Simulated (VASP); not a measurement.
# MnRh (Pm-3m) in VASP: a series of runs

Runs on MnRh. Level: PBEsol. Tasks: single point.

Everything below comes from runs of VASP 6.6.1. Logs are shortened: lines on timing, memory, paths and dates and some standing lists are left out, and cuts for length are marked.

**1. The cell of the first run**

The structure is cubic, space group Pm-3m (No. 221). Conventional cell: a = 2.714 Å, b = 2.714 Å, c = 2.714 Å, α = 90.00°, β = 90.00°, γ = 90.00°. Mn (site symmetry m-3m) has 8 Rh at 2.35 Å and 6 Mn at 2.71 Å within 3.1 Å. Within 3.1 Å of Rh (site symmetry m-3m) lie 8 Mn at 2.35 Å and 6 Rh at 2.71 Å.

**2. Single point, PBEsol, collinear spin, ferromagnetic start**

INCAR reads:

```
PREC = Accurate
ENCUT = 520
EDIFF = 1E-6
ISMEAR = 0
SIGMA = 0.15
LREAL = False
LASPH = True
NELM = 150
ALGO = Normal
ISIF = 2
LWAVE = False
LCHARG = False
ISPIN = 2
MAGMOM = 0.35 0.1
LORBIT = 11
NUPDOWN = 0.45
LMAXMIX = 4
GGA = PS
NBANDS = 25
```

KPOINTS reads:

```
regular mesh
0
Gamma
  16 16 16
```

POSCAR reads:

```
MnRh
1.0
    2.7143271330      0.0000000000      0.0000000000
    0.0000000000      2.7143271330      0.0000000000
    0.0000000000      0.0000000000      2.7143271330
Mn Rh
1 1
Direct
    0.0000000000      0.0000000000      0.0000000000
    0.5000000000      0.5000000000      0.5000000000
```

Potentials or basis: VASP PAW PBE potentials, release 64 (Mn_pv, Rh_pv).

The run is started by

```bash
$ cat potpaw_PBE.64/Mn_pv/POTCAR potpaw_PBE.64/Rh_pv/POTCAR > POTCAR
$ mpirun -np 1 vasp_std > vasp.out
```

OUTCAR:

```text
PREC = Accurate
   ENCUT = 520
   EDIFF = 1E-6
   ISMEAR = 0
   LREAL = False
   LASPH = True
   NELM = 150
   ISIF = 2
   ISPIN = 2
   LORBIT = 11
   NUPDOWN = 0.45
   GGA = PS

 ion  position               nearest neighbor table
   1  0.000  0.000  0.000-   2 2.35   2 2.35   2 2.35   2 2.35   2 2.35   2 2.35   2 2.35   2 2.35

   2  0.500  0.500  0.500-   1 2.35   1 2.35   1 2.35   1 2.35   1 2.35   1 2.35   1 2.35   1 2.35

  LATTYP: Found a simple cubic cell.
 ALAT       =     2.7143271330

  Lattice vectors:

 A1 = (   2.7143271330,   0.0000000000,   0.0000000000)
 A2 = (   0.0000000000,   2.7143271330,   0.0000000000)
 A3 = (   0.0000000000,   0.0000000000,   2.7143271330)

Analysis of symmetry for initial positions (statically):
=====================================================================
 Subroutine PRICEL returns:
 Original cell was already a primitive cell.

 Routine SETGRP: Setting up the symmetry group for a
 simple cubic supercell.

 Subroutine GETGRP returns: Found 48 space group operations
 (whereof 48 operations were pure point group operations)
 out of a pool of 48 trial point group operations.

The static configuration has the point symmetry O_h .

Analysis of symmetry for dynamics (positions and initial velocities):
=====================================================================
 Subroutine PRICEL returns:
 Original cell was already a primitive cell.

 Routine SETGRP: Setting up the symmetry group for a
 simple cubic supercell.

 Subroutine GETGRP returns: Found 48 space group operations
 (whereof 48 operations were pure point group operations)
 out of a pool of 48 trial point group operations.

The dynamic configuration has the point symmetry O_h .

Analysis of structural, dynamic, and magnetic symmetry:
=====================================================================
 Subroutine PRICEL returns:
 Original cell was already a primitive cell.

 Routine SETGRP: Setting up the symmetry group for a
 simple cubic supercell.

 Subroutine GETGRP returns: Found 48 space group operations
 (whereof 48 operations were pure point group operations)
 out of a pool of 48 trial point group operations.

The overall configuration has the point symmetry O_h .

 Subroutine INISYM returns: Found 48 space group operations
 (whereof 48 operations are pure point group operations),
 and found     1 'primitive' translations

[... 115 lines left out ...]
  volume/ion in A,a.u.               =      10.00        67.48
  Fermi-wavevector in a.u.,A,eV,Ry     =   1.831465  3.460967 45.637539  3.354265
  Thomas-Fermi vector in A             =   2.885714
   LORBIT       =     11    0 simple, 1 ext, 2 COOP (PROOUT), +10 PAW based schemes
   GGA     = PS    functional components
   LHFCALC =     F    Hartree Fock is set to
   AEXX    =    0.0000 exact exchange contribution
   IVDW    =     0    specifies the selected vdW correction
   LEPSILON=     F    determine dielectric tensor
   LRPA    =     F    only Hartree local field effects (RPA)
 spin polarized calculation
 Gauss-broadening in eV      SIGMA  =   0.15
  energy-cutoff  :      520.00
  volume of cell :       20.00
 maximum number of plane-waves:       554
   NGX = 11   NGY = 11   NGZ = 11

 number of electron      28.0000030 magnetization       0.4500002

 Free energy of the ion-electron system (eV)
  ---------------------------------------------------
  ext. energy  EPLUGINS =         0.00000000
  ---------------------------------------------------
  free energy    TOTEN  =       -16.00093823 eV

  energy without entropy =      -15.95303965  energy(sigma->0) =      -15.97698894

 E-fermi :  15.2086     XC(G=0): -15.5135

 val. band max:       15.2011706340   @ k =   0.3125   0.3125   0.2500
 cond. band min:      15.1683538059   @ k =   0.3125   0.2500   0.2500
 fundamental gap:     -0.0328168281
 Fermi energy:        15.1614608562

 spin component 1

 k-point     1 :       0.0000    0.0000    0.0000
  band No.  band energies     occupation
      1     -33.2324      1.00000
      2     -33.2324      1.00000
      3     -33.2324      1.00000
      4     -31.9794      1.00000
      5     -31.9794      1.00000
      6     -31.9794      1.00000
[... 661 lines left out ...]
     24      37.3064      0.00000
     25      37.3345      0.00000

 [... further k-points ...]

 spin component 2

 k-point     1 :       0.0000    0.0000    0.0000
  band No.  band energies     occupation
      1     -32.9331      1.00000
      2     -32.9331      1.00000
      3     -32.9331      1.00000
      4     -31.8207      1.00000
      5     -31.8207      1.00000
      6     -31.8207      1.00000
[... 661 lines left out ...]
     24      37.3987      0.00000
     25      37.3999      0.00000

 [... further k-points ...]

------------------------ aborting loop because EDIFF is reached ----------------------------------------

  FORCE on cell =-STRESS in cart. coord.  units (eV):
  Direction    XX          YY          ZZ          XY          YZ          ZX
  --------------------------------------------------------------------------------------
  -------------------------------------------------------------------------------------
  Total       11.6632087     11.6632087     11.6632087      0.0000000     -0.0000000      0.0000000
  in kB      934.4198696    934.4198696    934.4198696      0.0000000     -0.0000000      0.0000000
  external PRESSURE =     934.4198696 kB  Pullay stress =       0.0000000 kB

 VOLUME and BASIS-vectors are now :
 -----------------------------------------------------------------------------
  energy-cutoff  :      520.00
  volume of cell :       20.00
      direct lattice vectors                 reciprocal lattice vectors
     2.714327133  0.000000000  0.000000000     0.368415431  0.000000000  0.000000000
     0.000000000  2.714327133  0.000000000     0.000000000  0.368415431  0.000000000
     0.000000000  0.000000000  2.714327133     0.000000000  0.000000000  0.368415431

 POSITION                                       TOTAL-FORCE (eV/Angst)
 -----------------------------------------------------------------------------------
      0.00000      0.00000      0.00000         0.000000      0.000000      0.000000
      1.35716      1.35716      1.35716         0.000000      0.000000      0.000000
 -----------------------------------------------------------------------------------
    total drift:                               -0.000000      0.000000      0.000000

  FREE ENERGIE OF THE ION-ELECTRON SYSTEM (eV)
  ---------------------------------------------------
  free  energy   TOTEN  =       -16.0009382348 eV

  energy  without entropy=      -15.9530396457  energy(sigma->0) =      -15.97698894

 total charge

# of ion       s       p       d       tot
------------------------------------------
    1        0.464   6.489   5.383  12.336
    2        0.542   6.514   7.334  14.390
--------------------------------------------------
tot          1.006  13.003  12.717  26.726

 magnetization (x)

# of ion       s       p       d       tot
------------------------------------------
    1       -0.001   0.000   0.340   0.340
    2       -0.003  -0.004   0.109   0.102
--------------------------------------------------
tot         -0.003  -0.003   0.449   0.442
```

OSZICAR:

```text
N       E                     dE             d eps       ncg     rms          rms(c)
DAV:   1     0.281342269075E+03    0.28134E+03   -0.15371E+04 17164   0.146E+03
DAV:   2    -0.826336439968E+01   -0.28961E+03   -0.27650E+03 16914   0.419E+02
DAV:   3    -0.178218246739E+02   -0.95585E+01   -0.94681E+01 17829   0.845E+01
DAV:   4    -0.178904737077E+02   -0.68649E-01   -0.68595E-01 19510   0.711E+00
DAV:   5    -0.178912329784E+02   -0.75927E-03   -0.75854E-03 18826   0.768E-01    0.278E+01
DAV:   6    -0.184386020876E+02   -0.54737E+00   -0.22998E+01 17360   0.576E+01    0.192E+01
DAV:   7    -0.165461378681E+02    0.18925E+01   -0.28712E+01 17993   0.423E+01    0.110E+01
DAV:   8    -0.160219848606E+02    0.52415E+00   -0.11569E+00 17519   0.136E+01    0.229E+00
DAV:   9    -0.160023799405E+02    0.19605E-01   -0.81875E-02 21377   0.345E+00    0.606E-01
DAV:  10    -0.160013150155E+02    0.10649E-02   -0.11658E-02 17300   0.140E+00    0.370E-01
DAV:  11    -0.160009055892E+02    0.40943E-03   -0.12685E-03 18132   0.460E-01    0.975E-02
DAV:  12    -0.160009465540E+02   -0.40965E-04   -0.11807E-04 19680   0.115E-01    0.553E-02
DAV:  13    -0.160009387696E+02    0.77844E-05   -0.36584E-05 17548   0.762E-02    0.146E-02
DAV:  14    -0.160009382348E+02    0.53479E-06   -0.10771E-06  9889   0.116E-02
   1 F= -.16000938E+02 E0= -.15976989E+02  d E =-.478986E-01  mag=     0.4500
```

It took 56 s on 1 thread of Intel Xeon 6975P-C (Granite Rapids), shared host; peak memory 0.23 GiB.

Results:

| Quantity | Value |
| --- | --- |
| Free energy | -16.0009 eV |
| Pressure | 93.4 GPa |
| Net moment | 0.45 μB per cell |
| Site moments | Mn +0.34; Rh +0.10 μB |
| Valence electrons inside the program's atomic spheres | Mn 12.34; Rh 14.39 |

Caveat: the PAW data sets were made with another functional, which shifts forces and pressure a little; the total moment is fixed, so each spin has its own Fermi level.

**3. Single point, PBEsol, collinear spin, ferromagnetic start**

INCAR reads:

```
SYSTEM = MnRh
  ALGO = Fast
  EDIFF = 1E-6
  ENCUT = 520
  GGA = PS
  ISIF = 2
  ISMEAR = 0
  ISPIN = 2
  LASPH = .True.
  LCHARG = .False.
  LMAXMIX = 4
  LORBIT = 11
  LREAL = .False.
  LWAVE = .False.
  MAGMOM = 1.05 0.3
  NBANDS = 25
  NELM = 150
  NUPDOWN = 1.35
  PREC = Accurate
  SIGMA = 0.15
```

KPOINTS reads:

```
k-points
0
Gamma
  16 16 16
  0 0 0
```

POSCAR is that of step 2.

Potentials or basis: VASP PAW PBE potentials, release 64 (Mn_pv, Rh_pv).

The run is started by

```bash
$ cat potpaw_PBE.64/Mn_pv/POTCAR potpaw_PBE.64/Rh_pv/POTCAR > POTCAR
$ mpirun -np 1 vasp_std > vasp.out
```

Wall time 55 s (1 thread of Intel Xeon 6975P-C (Granite Rapids), shared host); peak memory 0.23 GiB.

It converged, with:

- Free energy: -16.0369 eV
- Pressure: 96.2 GPa
- Net moment: 1.35 μB per cell
- Site moments: Mn +1.00; Rh +0.32 μB
- Valence electrons inside the program's atomic spheres: Mn 12.33; Rh 14.39

Caveat: the PAW data sets were made with another functional, which shifts forces and pressure a little; the total moment is fixed, so each spin has its own Fermi level.

**4. Single point, PBEsol, collinear spin, ferromagnetic start**

This run uses another cell than the first one, of 10.83 Å³/atom, 1.083 times its volume.

INCAR reads:

```
SYSTEM = MnRh
PREC = Accurate ; ENCUT = 520
EDIFF = 1E-6 ; ISMEAR = 0
SIGMA = 0.15 ; LREAL = .False.
LASPH = .True. ; NELM = 150
ALGO = Fast ; ISIF = 2
LWAVE = .False. ; LCHARG = .True.
ISPIN = 2 ; MAGMOM = 1.4 0.4
LORBIT = 11 ; NUPDOWN = 1.8
LMAXMIX = 4 ; GGA = PS
LELF = .True. ; LVHAR = .True.
NBANDS = 25
```

KPOINTS reads:

```
regular mesh
0
Gamma
  16 16 16
  0 0 0
```

POSCAR reads:

```
MnRh
1.0
    2.7877011592      0.0000000000      0.0000000000
    0.0000000000      2.7877011592      0.0000000000
    0.0000000000      0.0000000000      2.7877011592
Mn Rh
1 1
Direct
    0.0000000000      0.0000000000      0.0000000000
    0.5000000000      0.5000000000      0.5000000000
```

Potentials or basis: VASP PAW PBE potentials, release 64 (Mn_pv, Rh_pv).

The run is started by

```bash
$ cat potpaw_PBE.64/Mn_pv/POTCAR potpaw_PBE.64/Rh_pv/POTCAR > POTCAR
$ mpirun -np 1 vasp_std > vasp.out
```

OUTCAR:

```text
SYSTEM = MnRh
   PREC = Accurate
   ENCUT = 520
   EDIFF = 1E-6
   ISMEAR = 0
   LREAL = .False.
   LASPH = .True.
   NELM = 150
   ISIF = 2
   ISPIN = 2
   LORBIT = 11
   NUPDOWN = 1.8
   GGA = PS

 ion  position               nearest neighbor table
   1  0.000  0.000  0.000-   2 2.41   2 2.41   2 2.41   2 2.41   2 2.41   2 2.41   2 2.41   2 2.41

   2  0.500  0.500  0.500-   1 2.41   1 2.41   1 2.41   1 2.41   1 2.41   1 2.41   1 2.41   1 2.41

  LATTYP: Found a simple cubic cell.
 ALAT       =     2.7877011592

  Lattice vectors:

 A1 = (   2.7877011592,   0.0000000000,   0.0000000000)
 A2 = (   0.0000000000,   2.7877011592,   0.0000000000)
 A3 = (   0.0000000000,   0.0000000000,   2.7877011592)
[... 1561 lines left out ...]
 -----------------------------------------------------------------------------
  energy-cutoff  :      520.00
  volume of cell :       21.66
      direct lattice vectors                 reciprocal lattice vectors
     2.787701159  0.000000000  0.000000000     0.358718508  0.000000000  0.000000000
     0.000000000  2.787701159  0.000000000     0.000000000  0.358718508  0.000000000
     0.000000000  0.000000000  2.787701159     0.000000000  0.000000000  0.358718508

 POSITION                                       TOTAL-FORCE (eV/Angst)
 -----------------------------------------------------------------------------------
      0.00000      0.00000      0.00000         0.000000      0.000000      0.000000
      1.39385      1.39385      1.39385         0.000000      0.000000      0.000000
 -----------------------------------------------------------------------------------
    total drift:                                0.000000      0.000000     -0.000000

  FREE ENERGIE OF THE ION-ELECTRON SYSTEM (eV)
  ---------------------------------------------------
  free  energy   TOTEN  =       -16.8404438363 eV

  energy  without entropy=      -16.7859157984  energy(sigma->0) =      -16.81317982

 total charge

# of ion       s       p       d       tot
------------------------------------------
    1        0.430   6.427   5.255  12.111
    2        0.502   6.442   7.257  14.200
--------------------------------------------------
tot          0.931  12.869  12.511  26.311

 magnetization (x)

# of ion       s       p       d       tot
------------------------------------------
    1       -0.001   0.001   1.473   1.474
    2       -0.010  -0.015   0.323   0.298
--------------------------------------------------
tot         -0.010  -0.014   1.797   1.772
```

OSZICAR:

```text
N       E                     dE             d eps       ncg     rms          rms(c)
DAV:   1     0.286356402949E+03    0.28636E+03   -0.15507E+04 16972   0.143E+03
DAV:   2    -0.912764109844E+01   -0.29548E+03   -0.28202E+03 17075   0.419E+02
DAV:   3    -0.187904229993E+02   -0.96628E+01   -0.95688E+01 17672   0.845E+01
DAV:   4    -0.188638431101E+02   -0.73420E-01   -0.73383E-01 19239   0.730E+00
DAV:   5    -0.188647804984E+02   -0.93739E-03   -0.93676E-03 18882   0.846E-01    0.244E+01
RMM:   6    -0.210914913660E+02   -0.22267E+01   -0.75859E+00 19925   0.218E+01    0.248E+01
RMM:   7    -0.171757283701E+02    0.39158E+01   -0.18594E+00 18781   0.106E+01    0.887E+00
RMM:   8    -0.168414424885E+02    0.33429E+00   -0.11010E-01 20090   0.279E+00    0.167E+00
RMM:   9    -0.168411203450E+02    0.32214E-03   -0.10353E-02 20172   0.946E-01    0.801E-01
RMM:  10    -0.168406752278E+02    0.44512E-03   -0.19942E-03 21001   0.430E-01    0.349E-01
RMM:  11    -0.168403826788E+02    0.29255E-03   -0.59358E-04 20391   0.235E-01    0.111E-01
RMM:  12    -0.168404451002E+02   -0.62421E-04   -0.92178E-05 21575   0.838E-02    0.565E-02
RMM:  13    -0.168404446500E+02    0.45013E-06   -0.18426E-05 21328   0.338E-02    0.266E-02
RMM:  14    -0.168404438363E+02    0.81374E-06   -0.30904E-06 16661   0.144E-02
   1 F= -.16840444E+02 E0= -.16813180E+02  d E =-.545280E-01  mag=     1.8000
```

Run time: 66 s. Hardware: 1 thread of Intel Xeon 6975P-C (Granite Rapids), shared host; peak memory 0.26 GiB.

What came out:

* Free energy: -16.8404 eV
* Pressure: 53.0 GPa
* Net moment: 1.80 μB per cell
* Site moments: Mn +1.47; Rh +0.30 μB
* Valence electrons inside the program's atomic spheres: Mn 12.11; Rh 14.20

Caveat: the PAW data sets were made with another functional, which shifts forces and pressure a little; the total moment is fixed, so each spin has its own Fermi level.

**5. Single point, PBEsol, collinear spin, ferromagnetic start**

This run uses another cell than the first one, of 10.83 Å³/atom, 1.083 times its volume.

INCAR reads:

```
SYSTEM = MnRh
ALGO = Fast
EDIFF = 1E-6
ENCUT = 520
GGA = PS
ISIF = 2
ISMEAR = 0
ISPIN = 2
LASPH = .TRUE.
LCHARG = .FALSE.
LMAXMIX = 4
LORBIT = 11
LREAL = .FALSE.
LWAVE = .FALSE.
MAGMOM = 0.7 0.2
NBANDS = 25
NELM = 150
NUPDOWN = 0.9
PREC = Accurate
SIGMA = 0.15
```

KPOINTS reads:

```
k-points
0
G
  16 16 16
  0 0 0
```

POSCAR is that of step 4.

The run is started by

```bash
$ cat potpaw_PBE.64/Mn_pv/POTCAR potpaw_PBE.64/Rh_pv/POTCAR > POTCAR
$ mpirun -np 1 vasp_std > vasp.out
```

It took 68 s on 1 thread of Intel Xeon 6975P-C (Granite Rapids), shared host; peak memory 0.25 GiB.

It converged, with:

```yaml
Free_energy: -16.7446 eV
Pressure: 48.7 GPa
Net_moment: 0.90 μB per cell
Site_moments: Mn +0.73; Rh +0.16 μB
Valence_electrons_inside_the_program's_atomic_spheres: Mn 12.12; Rh 14.19
```

Caveat: the PAW data sets were made with another functional, which shifts forces and pressure a little; the total moment is fixed, so each spin has its own Fermi level.

**6. Single point, PBEsol, collinear spin, ferromagnetic start**

This run uses another cell than the first one, of 10.83 Å³/atom, 1.083 times its volume.

INCAR reads:

```
PREC     = Accurate       # precision mode
ENCUT    = 520            # plane-wave cutoff, eV
EDIFF    = 1E-7           # SCF threshold, eV
ISMEAR   = 0              # smearing method
SIGMA    = 0.15           # smearing width, eV
LREAL    = F              # projectors in reciprocal space
LASPH    = T              # aspherical terms in the spheres
NELM     = 150            # most SCF steps
ALGO     = Normal         # electronic algorithm
ISIF     = 2              # what is computed and relaxed
LWAVE    = F              # write WAVECAR
LCHARG   = F              # write CHGCAR
ISPIN    = 2              # spin polarisation
MAGMOM   = 3.5 1          # initial moments
LORBIT   = 11             # projections on sites
NUPDOWN  = 4.5            # fixed moment
LMAXMIX  = 4              # l up to which the mixer works
GGA      = PS             # functional
NBANDS   = 25             # bands
```

KPOINTS reads:

```
Automatic mesh
0
Gamma
  16 16 16
```

POSCAR is that of step 5.

Potentials or basis: VASP PAW PBE potentials, release 64 (Mn_pv, Rh_pv).

The run is started by

```bash
$ cat potpaw_PBE.64/Mn_pv/POTCAR potpaw_PBE.64/Rh_pv/POTCAR > POTCAR
$ mpirun -np 1 vasp_std > vasp.out
```

It took 77 s on 1 thread of Intel Xeon 6975P-C (Granite Rapids), shared host; peak memory 0.26 GiB.

The run converged. Its results:

- Free energy: -16.7419 eV
- Pressure: 82.2 GPa
- Net moment: 4.50 μB per cell
- Site moments: Mn +3.42; Rh +0.91 μB
- Valence electrons inside the program's atomic spheres: Mn 12.07; Rh 14.30

Caveat: the PAW data sets were made with another functional, which shifts forces and pressure a little; the total moment is fixed, so each spin has its own Fermi level.

**7. The runs side by side**

| fixed moment (μB) | cell | pressure (GPa) | moment (μB) |
| --- | --- | --- | --- |
| 0.45 | a = 2.714 Å, 2 atoms | 93.4 | 0.45 |
| 1.35 | a = 2.714 Å, 2 atoms | 96.2 | 1.35 |
| 1.8 | a = 2.788 Å, 2 atoms | 53.0 | 1.80 |
| 0.9 | a = 2.788 Å, 2 atoms | 48.7 | 0.90 |
| 4.5 | a = 2.788 Å, 2 atoms | 82.2 | 4.50 |

Alike in all rows: task single point; level PBEsol; potentials or basis VASP PAW PBE potentials, release 64 (Mn_pv, Rh_pv); spin collinear, ferromagnetic start; k mesh 16 × 16 × 16; cutoff (eV) 520; smearing gaussian 0.15 eV.

Caveats: the PAW data sets were made with another functional, which shifts forces and pressure a little; the total moment is fixed, so each spin has its own Fermi level.

Total energies depend on the potentials used, so only differences within one code and one set of settings carry meaning.
